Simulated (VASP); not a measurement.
Write the native input for VASP 6.6.1 that does the following.

* Task: single point
* Functional: PBE
* Potentials or basis: VASP PAW PBE potentials, release 64 (Cs_sv_GW, Ti_sv_GW, S_GW)
* Cutoff: 500 eV
* k mesh: 4 × 4 × 4
* Occupations: gaussian, width 0.02 eV
* Spin: no spin polarisation
* Further INCAR settings: ALGO = Normal; EDIFF = 1e-07

The structure of CsTiS2 lies in POSCAR:

```
CsTiS2
1.0
    1.8650761316      1.0768022066      7.9647750000
   -1.8650761316      1.0768022066      7.9647750000
    0.0000000000     -2.1536044133      7.9647750000
Cs Ti S
1 1 2
Direct
    0.8331600000      0.8331600000      0.8331600000
    0.0024786700      0.0024786700      0.0024786700
    0.3918236700      0.3918236700      0.3918236700
    0.6125373300      0.6125373300      0.6125373300
```

The cell comes from a database or a generator and needn't be the stable form of this composition.

One way to write it, as run:

INCAR

```
PREC     = Accurate       # precision mode
ENCUT    = 500            # plane-wave cutoff, eV
EDIFF    = 1E-7           # SCF threshold, eV
ISMEAR   = 0              # smearing method
SIGMA    = 0.02           # smearing width, eV
LREAL    = F              # projectors in reciprocal space
LASPH    = T              # aspherical terms in the spheres
NELM     = 60             # most SCF steps
ALGO     = Normal         # electronic algorithm
ISIF     = 2              # what is computed and relaxed
LWAVE    = F              # write WAVECAR
LCHARG   = F              # write CHGCAR
GGA      = PE             # functional
```

KPOINTS

```
Automatic mesh
0
Gamma
  4 4 4
```

Potentials or basis: VASP PAW PBE potentials, release 64 (Cs_sv_GW, Ti_sv_GW, S_GW).

The run is started by

```sh
$ cat potpaw_PBE.64/Cs_sv_GW/POTCAR potpaw_PBE.64/Ti_sv_GW/POTCAR potpaw_PBE.64/S_GW/POTCAR > POTCAR
$ mpirun -np 1 vasp_std > vasp.out
```

Results of the run:

| Property | Result |
| --- | --- |
| Pressure | -1.3 GPa |
| Largest force | 0.148 eV/Å |
| Band gap on the k mesh | none (metal or under the smearing width) |

Caveat: the k mesh is coarse (spacing up to 0.49 Å⁻¹), so the values aren't converged.

It took 110 s on 1 thread of AMD EPYC 9R45 96-Core Processor (Zen 5), with other jobs on the host, peak memory 0.48 GiB.
